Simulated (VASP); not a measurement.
# LaS (Fm-3m) in VASP: a series of runs

The runs below take LaS through single point, with PBEsol.

Program: VASP 6.6.1. These are calculated values, not measurements. Logs are shortened: lines on timing, memory, paths and dates and some standing lists are left out, and cuts for length are marked.

### Step 1. Starting point

Symmetry: Fm-3m, No. 225, cubic system. Conventional cell: a = 5.950 Å, b = 5.950 Å, c = 5.950 Å, α = 90.00°, β = 90.00°, γ = 90.00°. La (site symmetry m-3m) has 6 S at 2.97 Å as nearest neighbours. Around S (site symmetry m-3m) lie 6 La at 2.97 Å.

### Step 2. Single point, PBEsol

File INCAR:

```
PREC = Accurate ; ENCUT = 520
EDIFF = 1E-6 ; ISMEAR = -1
SIGMA = 0.15 ; LREAL = F
LASPH = T ; NELM = 80
ALGO = Normal ; ISIF = 2
LWAVE = F ; LCHARG = F
GGA = PS ; NBANDS = 16
```

File KPOINTS:

```
Automatic mesh
0
Gamma
  8 8 8
```

File POSCAR:

```
LaS
1.0
    0.0000000000      2.9749921364      2.9749921364
    2.9749921364      0.0000000000      2.9749921364
    2.9749921364      2.9749921364      0.0000000000
La S
1 1
Direct
    0.0000000000      0.0000000000      0.0000000000
    0.5000000000      0.5000000000      0.5000000000
```

Potentials or basis: VASP PAW PBE potentials, release 64 (La, S).

On the command line:

```
$ cat potpaw_PBE.64/La/POTCAR potpaw_PBE.64/S/POTCAR > POTCAR
$ mpirun -np 1 vasp_std > vasp.out
```

OUTCAR:

```text
PREC = Accurate
   ENCUT = 520
   EDIFF = 1E-6
   ISMEAR = -1
   LREAL = F
   LASPH = T
   NELM = 80
   ISIF = 2
   GGA = PS

 ion  position               nearest neighbor table
   1  0.000  0.000  0.000-   2 2.97   2 2.97   2 2.97   2 2.97   2 2.97   2 2.97
   2  0.500  0.500  0.500-   1 2.97   1 2.97   1 2.97   1 2.97   1 2.97   1 2.97

  LATTYP: Found a face centered cubic cell.
 ALAT       =     5.9499842728

  Lattice vectors:

 A1 = (   0.0000000000,   2.9749921364,   2.9749921364)
 A2 = (   2.9749921364,   0.0000000000,   2.9749921364)
 A3 = (   2.9749921364,   2.9749921364,   0.0000000000)

Analysis of symmetry for initial positions (statically):
=====================================================================
 Subroutine PRICEL returns:
 Original cell was already a primitive cell.

 Routine SETGRP: Setting up the symmetry group for a
 face centered cubic supercell.

 Subroutine GETGRP returns: Found 48 space group operations
 (whereof 48 operations were pure point group operations)
 out of a pool of 48 trial point group operations.

The static configuration has the point symmetry O_h .

Analysis of symmetry for dynamics (positions and initial velocities):
=====================================================================
 Subroutine PRICEL returns:
 Original cell was already a primitive cell.

 Routine SETGRP: Setting up the symmetry group for a
 face centered cubic supercell.

 Subroutine GETGRP returns: Found 48 space group operations
 (whereof 48 operations were pure point group operations)
 out of a pool of 48 trial point group operations.

The dynamic configuration has the point symmetry O_h .

 Subroutine INISYM returns: Found 48 space group operations
 (whereof 48 operations are pure point group operations),
 and found     1 'primitive' translations

----------------------------------------------------------------------------------------

                                     Primitive cell

  volume of cell :      52.6608

  direct lattice vectors                    reciprocal lattice vectors
     0.000000000  2.974992136  2.974992136    -0.168067671  0.168067671  0.168067671
     2.974992136  0.000000000  2.974992136     0.168067671 -0.168067671  0.168067671
     2.974992136  2.974992136  0.000000000     0.168067671  0.168067671 -0.168067671

  length of vectors
     4.207274227  4.207274227  4.207274227     0.291101746  0.291101746  0.291101746

  position of ions in fractional coordinates (direct lattice)
     0.000000000  0.000000000  0.000000000
     0.500000000  0.500000000  0.500000000

  ion indices of the primitive-cell ions
   primitive index   ion index
                 1           1
                 2           2

----------------------------------------------------------------------------------------

 KPOINTS: Automatic mesh

Automatic generation of k-mesh.
 Grid dimensions read from file:
 generate k-points for:    8    8    8

 Generating k-lattice:

  Cartesian coordinates                     Fractional coordinates (reciprocal lattice)
    -0.021008459  0.021008459  0.021008459     0.125000000  0.000000000  0.000000000
     0.021008459 -0.021008459  0.021008459     0.000000000  0.125000000  0.000000000
     0.021008459  0.021008459 -0.021008459     0.000000000  0.000000000  0.125000000

  Length of vectors
     0.036387718  0.036387718  0.036387718

  Shift w.r.t. Gamma in fractional coordinates (k-lattice)
     0.000000000  0.000000000  0.000000000

 Subroutine IBZKPT returns following result:
 ===========================================

 Found     29 irreducible k-points:

 Following reciprocal coordinates:
            Coordinates               Weight
  0.000000  0.000000  0.000000      1.000000
  0.125000  0.000000  0.000000      8.000000
  0.250000  0.000000  0.000000      8.000000
  0.375000  0.000000  0.000000      8.000000
  0.500000  0.000000  0.000000      4.000000
  0.125000  0.125000  0.000000      6.000000
[... 16 lines left out ...]
  0.500000  0.250000  0.125000     48.000000
 -0.375000  0.250000  0.125000     24.000000
 [... further k-points ...]
   k-points           NKPTS =     29   k-points in BZ     NKDIM =     29   number of bands    NBANDS=     16
   number of dos      NEDOS =    301   number of ions     NIONS =      2
   total plane-waves  NPLWV =  32768
   dimension x,y,z NGX =    32 NGY =   32 NGZ =   32
   dimension x,y,z NGXF=    64 NGYF=   64 NGZF=   64
   ions per type =               1   1
   NGX,Y,Z   is equivalent  to a cutoff of  12.64, 12.64, 12.64 a.u.
   NGXF,Y,Z  is equivalent  to a cutoff of  25.29, 25.29, 25.29 a.u.
 SYSTEM =  unknown system
   PREC   = accura    normal or accurate (medium, high low for compatibility)
   ISTART =      0    job   : 0-new  1-cont  2-samecut
   ICHARG =      2    charge: 1-file 2-atom 10-const
   ISPIN  =      1    spin polarized calculation?
   LNONCOLLINEAR =      F non collinear calculations
   LSORBIT =      F    spin-orbit coupling
   LASPH  =      T    aspherical Exc in radial PAW
   ENCUT  =  520.0 eV  38.22 Ry    6.18 a.u.   7.82  7.82  7.82*2*pi/ulx,y,z
   NELM   =     80;   NELMIN=  2; NELMDL= -5     # of ELM steps
   EDIFF  = 0.1E-05   stopping-criterion for ELM
   LREAL  =      F    real-space projection
   EDIFFG = 0.1E-04   stopping-criterion for IOM
   NSW    =      0    number of steps for IOM
   IBRION =     -1    ionic relax: 0-MD 1-quasi-New 2-CG
   NFREE  =      0    steps in history (QN), initial steepest desc. (CG)
   ISIF   =      2    stress and relaxation
   ISYM   =      2    0-nonsym 1-usesym 2-fastsym
   POTIM  = 0.5000    time-step for ionic-motion
   TEBEG  =    0.0;   TEEND  =   0.0 temperature during run
   PSTRESS=    0.0 pullay stress
   NELECT =      17.0000    total number of electrons
   NUPDOWN=      -1.0000    fix difference up-down
   EMIN   =  10.00;   EMAX   =-10.00  energy-range for DOS
   EFERMI =   0.00;   METHOD = LEGACY
   ISMEAR =    -1;   SIGMA  =   0.15  broadening in eV -4-tet -1-fermi 0-gaus
   EFERMI_NEDOS =   21; number of points for ismear=-14 and -15
   IALGO  =     38    algorithm
   IMIX   =      4    mixing-type and parameters
     AMIX     =   0.40;   BMIX     =  1.00
     AMIX_MAG =   1.60;   BMIX_MAG =  1.00
  volume/ion in A,a.u.               =      26.33       177.69
  Fermi-wavevector in a.u.,A,eV,Ry     =   1.123040  2.122238 17.159931  1.261219
  Thomas-Fermi vector in A             =   2.259704
   LORBIT       =      0    0 simple, 1 ext, 2 COOP (PROOUT), +10 PAW based schemes
   GGA     = PS    functional components
   LHFCALC =     F    Hartree Fock is set to
   AEXX    =    0.0000 exact exchange contribution
   IVDW    =     0    specifies the selected vdW correction
   LEPSILON=     F    determine dielectric tensor
   LRPA    =     F    only Hartree local field effects (RPA)
 non-spin polarized calculation
  energy-cutoff  :      520.00
  volume of cell :       52.66
 maximum number of plane-waves:      1428
   NGX = 15   NGY = 15   NGZ = 15

 number of electron      17.0000000 magnetization

 Free energy of the ion-electron system (eV)
  ---------------------------------------------------
  ext. energy  EPLUGINS =         0.00000000
  ---------------------------------------------------
  free energy    TOTEN  =       -14.17144976 eV

  energy without entropy =      -14.08607485  energy(sigma->0) =      -14.12876231

 E-fermi :   8.2789     XC(G=0): -10.0245

 val. band max:        8.1409026891   @ k =  -0.3750   0.3750   0.1250
 cond. band min:       8.3307543067   @ k =   0.3750   0.1250   0.0000
 fundamental gap:      0.1898516176
 Fermi energy:         8.2788941844

 k-point     1 :       0.0000    0.0000    0.0000
  band No.  band energies     occupation
      1     -24.8554      2.00000
      2      -8.3819      2.00000
      3      -8.3819      2.00000
      4      -8.3819      2.00000
      5      -5.4715      2.00000
      6       5.0897      2.00000
[... 8 lines left out ...]
     15       9.6119      0.00028
     16      10.2687      0.00000

 k-point     2 :       0.1250    0.0000    0.0000
  band No.  band energies     occupation
      1     -24.8465      2.00000
      2      -8.5791      2.00000
      3      -8.3895      2.00000
      4      -8.3895      2.00000
      5      -5.2372      2.00000
      6       4.5897      2.00000
[... 8 lines left out ...]
     15      10.0501      0.00001
     16      10.2709      0.00000

 k-point     3 :       0.2500    0.0000    0.0000
  band No.  band energies     occupation
      1     -24.8249      2.00000
      2      -8.9715      2.00000
      3      -8.4077      2.00000
      4      -8.4077      2.00000
      5      -4.7493      2.00000
      6       3.6718      2.00000
[... 8 lines left out ...]
     15      10.2760      0.00000
     16      10.4899      0.00000

 k-point     4 :       0.3750    0.0000    0.0000
  band No.  band energies     occupation
      1     -24.8031      2.00000
      2      -9.2941      2.00000
      3      -8.4257      2.00000
      4      -8.4257      2.00000
      5      -4.3202      2.00000
      6       2.9413      2.00000
[... 8 lines left out ...]
     15      10.2811      0.00000
     16      10.8371      0.00000

 k-point     5 :       0.5000    0.0000    0.0000
  band No.  band energies     occupation
      1     -24.7940      2.00000
      2      -9.4143      2.00000
      3      -8.4331      2.00000
      4      -8.4331      2.00000
      5      -4.1516      2.00000
      6       2.6679      2.00000
[... 8 lines left out ...]
     15      10.2833      0.00000
     16      10.8953      0.00000

 k-point     6 :       0.1250    0.1250    0.0000
  band No.  band energies     occupation
      1     -24.8436      2.00000
      2      -8.5792      2.00000
      3      -8.4168      2.00000
      4      -8.4168      2.00000
      5      -5.1968      2.00000
      6       4.1731      2.00000
[... 8 lines left out ...]
     15      10.2704      0.00000
     16      10.2979      0.00000

 k-point     7 :       0.2500    0.1250    0.0000
  band No.  band energies     occupation
      1     -24.8263      2.00000
      2      -8.8549      2.00000
      3      -8.4489      2.00000
      4      -8.4326      2.00000
      5      -4.8849      2.00000
      6       3.6131      2.00000
[... 8 lines left out ...]
     15      10.2821      0.00000
     16      10.3986      0.00000

 k-point     8 :       0.3750    0.1250    0.0000
  band No.  band energies     occupation
      1     -24.8046      2.00000
      2      -9.1631      2.00000
      3      -8.4670      2.00000
      4      -8.4609      2.00000
      5      -4.5324      2.00000
      6       3.2006      2.00000
[... 8 lines left out ...]
     15      10.2639      0.00000
     16      10.5315      0.00000

 k-point     9 :       0.5000    0.1250    0.0000
  band No.  band energies     occupation
      1     -24.7914      2.00000
      2      -9.3324      2.00000
      3      -8.4988      2.00000
      4      -8.4608      2.00000
      5      -4.3182      2.00000
      6       2.9345      2.00000
[... 8 lines left out ...]
     15      10.2546      0.00000
     16      10.7078      0.00000
[... 172 lines left out ...]
 k-point    19 :       0.5000    0.3750    0.0000
  band No.  band energies     occupation
      1     -24.7784      2.00000
      2      -8.9724      2.00000
      3      -8.6831      2.00000
      4      -8.5906      2.00000
      5      -5.1463      2.00000
      6       4.3318      2.00000
[... 8 lines left out ...]
     15      10.3005      0.00000
     16      10.4874      0.00000

 k-point    20 :      -0.3750    0.3750    0.0000
  band No.  band energies     occupation
      1     -24.7769      2.00000
      2      -8.9221      2.00000
      3      -8.8762      2.00000
      4      -8.5512      2.00000
      5      -4.9025      2.00000
      6       3.9200      2.00000
[... 8 lines left out ...]
     15      10.2319      0.00000
     16      10.5042      0.00000

 k-point    21 :       0.5000    0.5000    0.0000
  band No.  band energies     occupation
      1     -24.7757      2.00000
      2      -8.9749      2.00000
      3      -8.6166      2.00000
      4      -8.6166      2.00000
      5      -5.3327      2.00000
      6       4.5561      2.00000
[... 8 lines left out ...]
     15      10.4986      0.00000
     16      10.4986      0.00000

 k-point    22 :       0.3750    0.2500    0.1250
  band No.  band energies     occupation
      1     -24.8091      2.00000
      2      -9.0083      2.00000
      3      -8.5455      2.00000
      4      -8.4441      2.00000
      5      -4.7205      2.00000
      6       3.3630      2.00000
[... 8 lines left out ...]
     15      10.2572      0.00000
     16      10.5058      0.00000

 k-point    23 :       0.5000    0.2500    0.1250
  band No.  band energies     occupation
      1     -24.7918      2.00000
      2      -9.1557      2.00000
      3      -8.6088      2.00000
      4      -8.4812      2.00000
      5      -4.5756      2.00000
      6       3.2781      2.00000
[... 8 lines left out ...]
     15      10.2267      0.00000
     16      10.6112      0.00000

 k-point    24 :      -0.3750    0.2500    0.1250
  band No.  band energies     occupation
      1     -24.7846      2.00000
      2      -9.2160      2.00000
      3      -8.6220      2.00000
      4      -8.5072      2.00000
      5      -4.5204      2.00000
      6       3.2380      2.00000
[... 8 lines left out ...]
     15      10.2179      0.00000
     16      10.7850      0.00000

 [... further k-points ...]
[... 5 lines left out ...]
  --------------------------------------------------------------------------------------
  -------------------------------------------------------------------------------------
  Total       -1.8080702     -1.8080702     -1.8080702      0.0000000      0.0000000      0.0000000
  in kB      -55.0095903    -55.0095903    -55.0095903      0.0000000      0.0000000      0.0000000
  external PRESSURE =     -55.0095903 kB  Pullay stress =       0.0000000 kB

 VOLUME and BASIS-vectors are now :
 -----------------------------------------------------------------------------
  energy-cutoff  :      520.00
  volume of cell :       52.66
      direct lattice vectors                 reciprocal lattice vectors
     0.000000000  2.974992136  2.974992136    -0.168067671  0.168067671  0.168067671
     2.974992136  0.000000000  2.974992136     0.168067671 -0.168067671  0.168067671
     2.974992136  2.974992136  0.000000000     0.168067671  0.168067671 -0.168067671

 POSITION                                       TOTAL-FORCE (eV/Angst)
 -----------------------------------------------------------------------------------
      0.00000      0.00000      0.00000         0.000000      0.000000      0.000000
      2.97499      2.97499      2.97499         0.000000      0.000000      0.000000
 -----------------------------------------------------------------------------------
    total drift:                                0.000000     -0.000000     -0.000000

  FREE ENERGIE OF THE ION-ELECTRON SYSTEM (eV)
  ---------------------------------------------------
  free  energy   TOTEN  =       -14.1714497593 eV

  energy  without entropy=      -14.0860748534  energy(sigma->0) =      -14.12876231
```

Run time: 32 s. Hardware: 1 thread of Intel Xeon Platinum 8259CL at 2.50GHz (Skylake/Cascade Lake), shared host; peak memory 0.19 GiB.

Results:

| Property | Result |
| --- | --- |
| Free energy | -14.1714 eV |
| Pressure | -5.5 GPa |
| Band gap on the k mesh | none (metal or under the smearing width) |

Caveat: the PAW data sets were made with another functional, which shifts forces and pressure a little. Spin-orbit coupling is left out, which matters for the levels of La.

### Step 3. Single point, PBEsol

This run uses another cell than the first one, of 26.96 Å³/atom, 1.024 times its volume.

File INCAR:

```
  PREC = Accurate
  ENCUT = 520
  EDIFF = 1E-6
  ISMEAR = -1
  SIGMA = 0.15
  LREAL = False
  LASPH = True
  NELM = 100
  ALGO = Normal
  ISIF = 2
  LWAVE = False
  LCHARG = False
  GGA = PS
  NBANDS = 16
```

File KPOINTS:

```
regular mesh
0
Gamma
  8 8 8
```

File POSCAR:

```
LaS
1.0
    0.0000000000      2.9984182358      2.9984182358
    2.9984182358      0.0000000000      2.9984182358
    2.9984182358      2.9984182358      0.0000000000
La S
1 1
Direct
    0.0000000000      0.0000000000      0.0000000000
    0.5000000000      0.5000000000      0.5000000000
```

Potentials or basis: VASP PAW PBE potentials, release 64 (La, S).

On the command line:

```
$ cat potpaw_PBE.64/La/POTCAR potpaw_PBE.64/S/POTCAR > POTCAR
$ mpirun -np 1 vasp_std > vasp.out
```

It took 35 s on 1 thread of Intel Xeon Platinum 8259CL at 2.50GHz (Skylake/Cascade Lake), shared host; peak memory 0.2 GiB.

The run converged. Its results:

| Property | Result |
| --- | --- |
| Free energy | -14.1231 eV |
| Pressure | -6.9 GPa |
| Band gap on the k mesh | none (metal or under the smearing width) |

Levels at points of the mesh, in eV from the Fermi level:
| k point | band 5 | band 6 | band 7 | band 8 | band 9 | band 10 | band 11 | band 12 |
| --- | --- | --- | --- | --- | --- | --- | --- | --- |
| (0.00, 0.00, 0.00) | -13.71 | -3.19 | -3.19 | -3.19 | 0.22 | 0.22 | 0.22 | 1.02 |
| (0.50, 0.00, 0.00) | -12.49 | -5.55 | -4.53 | -4.53 | 1.06 | 1.42 | 1.42 | 1.72 |
| (0.50, 0.50, 0.00) | -13.57 | -3.76 | -3.31 | -3.31 | -1.70 | 1.57 | 1.58 | 1.69 |

Caveat: the PAW data sets were made with another functional, which shifts forces and pressure a little. The run has no spin-orbit coupling, so splittings on La are missing.

### Step 4. Single point, PBEsol

This run uses another cell than the first one, of 27.58 Å³/atom, 1.048 times its volume.

File INCAR:

```
SYSTEM = LaS
PREC     = Accurate       ! precision mode
ENCUT    = 520            ! plane-wave cutoff, eV
EDIFF    = 1E-6           ! SCF threshold, eV
ISMEAR   = -1             ! smearing method
SIGMA    = 0.15           ! smearing width, eV
LREAL    = .False.        ! projectors in reciprocal space
LASPH    = .True.         ! aspherical terms in the spheres
NELM     = 80             ! most SCF steps
ALGO     = Normal         ! electronic algorithm
ISIF     = 2              ! what is computed and relaxed
LWAVE    = .False.        ! write WAVECAR
LCHARG   = .False.        ! write CHGCAR
GGA      = PS             ! functional
NBANDS   = 16             ! bands
```

File KPOINTS:

```
Automatic mesh
0
Gamma
  8 8 8
  0 0 0
```

File POSCAR:

```
LaS
1.0
    0.0000000000      3.0214838979      3.0214838979
    3.0214838979      0.0000000000      3.0214838979
    3.0214838979      3.0214838979      0.0000000000
La S
1 1
Direct
    0.0000000000      0.0000000000      0.0000000000
    0.5000000000      0.5000000000      0.5000000000
```

On the command line:

```
$ cat potpaw_PBE.64/La/POTCAR potpaw_PBE.64/S/POTCAR > POTCAR
$ mpirun -np 1 vasp_std > vasp.out
```

It took 34 s on 1 thread of Intel Xeon Platinum 8259CL at 2.50GHz (Skylake/Cascade Lake), shared host; peak memory 0.19 GiB.

It converged, with:

* Free energy: -14.0646 eV
* Pressure: -8.1 GPa
* Band gap on the k mesh: none (metal or under the smearing width)

Levels at points of the mesh, in eV from the Fermi level:
| k point | band 6 | band 7 | band 8 | band 9 | band 10 | band 11 |
| --- | --- | --- | --- | --- | --- | --- |
| (0.00, 0.00, 0.00) | -3.18 | -3.18 | -3.18 | 0.22 | 0.22 | 0.22 |
| (0.50, 0.00, 0.00) | -5.50 | -4.48 | -4.48 | 1.01 | 1.35 | 1.35 |
| (0.50, 0.50, 0.00) | -3.80 | -3.32 | -3.32 | -1.65 | 1.49 | 1.50 |

Caveat: the PAW data sets were made with another functional, which shifts forces and pressure a little.

### Step 5. Summary

| cell | gap on the mesh (eV) | pressure (GPa) |
| --- | --- | --- |
| Fm-3m, 26.33 Å³/atom | none | -5.5 |
| Fm-3m, 26.96 Å³/atom | none | -6.9 |
| Fm-3m, 27.58 Å³/atom | none | -8.1 |

Alike in all rows: task single point; level PBEsol; potentials or basis VASP PAW PBE potentials, release 64 (La, S); no spin polarisation; k mesh 8 × 8 × 8; cutoff (eV) 520; smearing fermi-dirac 0.15 eV.

Every run on the cell as given and a fine mesh finds a metal.

Caveats: the PAW data sets were made with another functional, which shifts forces and pressure a little.

Total energies depend on the potentials used, so only differences within one code and one set of settings carry meaning.
